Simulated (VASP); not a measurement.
# GaAs (F-43m) in VASP: a series of runs, part 3 of 3

VASP 6.6.1. Earlier steps stand in the parts before.

### Step 6. Band structure, r2SCAN, spin-orbit coupling, no magnetisation

INCAR

```
SYSTEM = GaAs
PREC     = Accurate       ! precision mode
ENCUT    = 520            ! plane-wave cutoff, eV
EDIFF    = 1E-6           ! SCF threshold, eV
ISMEAR   = 0              ! smearing method
SIGMA    = 0.02           ! smearing width, eV
LREAL    = .FALSE.        ! projectors in reciprocal space
LASPH    = .TRUE.         ! aspherical terms in the spheres
NELM     = 100            ! most SCF steps
ALGO     = Normal         ! electronic algorithm
ISIF     = 2              ! what is computed and relaxed
LWAVE    = .FALSE.        ! write WAVECAR
LCHARG   = .FALSE.        ! write CHGCAR
LNONCOLLINEAR= .TRUE.         ! non-collinear magnetism
MAGMOM   = 0 0 0 0 0 0    ! initial moments
LORBIT   = 11             ! projections on sites
LSORBIT  = .TRUE.         ! spin-orbit coupling
GGA_COMPAT= .FALSE.      
METAGGA  = R2SCAN         ! meta-GGA
LMIXTAU  = .TRUE.       
NBANDS   = 30             ! bands
KPAR     = 2
```

KPOINTS

```
regular mesh
0
G
  6 6 6
  0 0 0
```

POSCAR

```
GaAs
1.0
    0.0000000000      2.8268500000      2.8268500000
    2.8268500000      0.0000000000      2.8268500000
    2.8268500000      2.8268500000      0.0000000000
As Ga
1 1
Direct
    0.7500000000      0.7500000000      0.7500000000
    0.0000000000      0.0000000000      0.0000000000
```

KPOINTS_OPT

```
path GXWKGLUWLK,UX
15
line-mode
reciprocal
 0.0000000000  0.0000000000  0.0000000000  G
 0.5000000000  0.0000000000  0.5000000000  X

 0.5000000000  0.0000000000  0.5000000000  X
 0.5000000000  0.2500000000  0.7500000000  W

 0.5000000000  0.2500000000  0.7500000000  W
 0.3750000000  0.3750000000  0.7500000000  K

 0.3750000000  0.3750000000  0.7500000000  K
 0.0000000000  0.0000000000  0.0000000000  G

 0.0000000000  0.0000000000  0.0000000000  G
 0.5000000000  0.5000000000  0.5000000000  L

 0.5000000000  0.5000000000  0.5000000000  L
 0.6250000000  0.2500000000  0.6250000000  U

 0.6250000000  0.2500000000  0.6250000000  U
 0.5000000000  0.2500000000  0.7500000000  W

 0.5000000000  0.2500000000  0.7500000000  W
 0.5000000000  0.5000000000  0.5000000000  L

 0.5000000000  0.5000000000  0.5000000000  L
 0.3750000000  0.3750000000  0.7500000000  K

 0.6250000000  0.2500000000  0.6250000000  U
 0.5000000000  0.0000000000  0.5000000000  X
```

Potentials or basis: VASP PAW PBE potentials, release 64 (As, Ga_d).

Command:

```console
> cat potpaw_PBE.64/As/POTCAR potpaw_PBE.64/Ga_d/POTCAR > POTCAR
> mpirun -np 2 vasp_ncl > vasp.out
```

OUTCAR:

```text
SYSTEM = GaAs
   PREC = Accurate
   ENCUT = 520
   EDIFF = 1E-6
   ISMEAR = 0
   LREAL = .FALSE.
   LASPH = .TRUE.
   NELM = 100
   ISIF = 2
   LNONCOLLINEAR = .TRUE.
   LORBIT = 11
   LSORBIT = .TRUE.
   METAGGA = R2SCAN

 ion  position               nearest neighbor table
   1  0.750  0.750  0.750-   2 2.45   2 2.45   2 2.45   2 2.45
   2  0.000  0.000  0.000-   1 2.45   1 2.45   1 2.45   1 2.45

  LATTYP: Found a face centered cubic cell.
 ALAT       =     5.6537000000

  Lattice vectors:

 A1 = (   0.0000000000,   2.8268500000,   2.8268500000)
 A2 = (   2.8268500000,   0.0000000000,   2.8268500000)
 A3 = (   2.8268500000,   2.8268500000,   0.0000000000)

Analysis of symmetry for initial positions (statically):
=====================================================================
 Subroutine PRICEL returns:
 Original cell was already a primitive cell.

 Routine SETGRP: Setting up the symmetry group for a
 face centered cubic supercell.

 Subroutine GETGRP returns: Found 24 space group operations
 (whereof 24 operations were pure point group operations)
 out of a pool of 48 trial point group operations.

The static configuration has the point symmetry T_d .

Analysis of symmetry for dynamics (positions and initial velocities):
=====================================================================
 Subroutine PRICEL returns:
[... 959 lines left out ...]
     0.0000000     0.0000000     0.0000000     0.0000000     0.0000000     0.0000000     0.0000000
     0.0000000     0.0000000     0.0000000     0.0000000     0.0000000     0.0000000     0.0000000

 Ion:    2  E_soc:     -0.0113847
 l=   1
     0.0000000    -0.0010910    -0.0010910
    -0.0010910     0.0000000    -0.0010910
    -0.0010910    -0.0010910     0.0000000
 l=   2
     0.0000000    -0.0001615     0.0000000    -0.0001615    -0.0006449
    -0.0001615     0.0000000    -0.0004837    -0.0001615    -0.0001612
     0.0000000    -0.0004837     0.0000000    -0.0004837     0.0000000
    -0.0001615    -0.0001615    -0.0004837     0.0000000    -0.0001612
    -0.0006449    -0.0001612     0.0000000    -0.0001612     0.0000000
 l=   3
     0.0000000     0.0000000     0.0000000     0.0000000     0.0000000     0.0000000     0.0000000
     0.0000000     0.0000000     0.0000000     0.0000000     0.0000000     0.0000000     0.0000000
     0.0000000     0.0000000     0.0000000     0.0000000     0.0000000     0.0000000     0.0000000
     0.0000000     0.0000000     0.0000000     0.0000000     0.0000000     0.0000000     0.0000000
     0.0000000     0.0000000     0.0000000     0.0000000     0.0000000     0.0000000     0.0000000
     0.0000000     0.0000000     0.0000000     0.0000000     0.0000000     0.0000000     0.0000000
     0.0000000     0.0000000     0.0000000     0.0000000     0.0000000     0.0000000     0.0000000

 total charge

# of ion       s       p       d       tot
------------------------------------------
    1        1.201   1.645   0.032   2.878
    2        0.845   0.797   9.999  11.641
--------------------------------------------------
tot          2.045   2.442  10.032  14.519

 magnetization (x)

# of ion       s       p       d       tot
------------------------------------------
    1        0.000  -0.000  -0.000  -0.000
    2       -0.000  -0.000  -0.000  -0.000
--------------------------------------------------
tot         -0.000  -0.000  -0.000  -0.000

 magnetization (y)

# of ion       s       p       d       tot
------------------------------------------
    1        0.000  -0.000  -0.000  -0.000
    2       -0.000  -0.000  -0.000  -0.000
--------------------------------------------------
tot         -0.000  -0.000  -0.000  -0.000

 magnetization (z)

# of ion       s       p       d       tot
------------------------------------------
    1       -0.000   0.000  -0.000   0.000
    2       -0.000  -0.000   0.000  -0.000
--------------------------------------------------
tot         -0.000  -0.000  -0.000  -0.000
```

Wall time 7.3 min (2 MPI ranks of Intel Xeon 6975P-C (Granite Rapids), shared host); peak memory 0.36 GiB.

What came out:

- Free energy: -27.0523 eV
- Pressure: 0.6 GPa
- Valence electrons inside the program's atomic spheres: As 2.88; Ga 11.64

Caveat: the PAW data sets were made with another functional, which shifts forces and pressure a little.
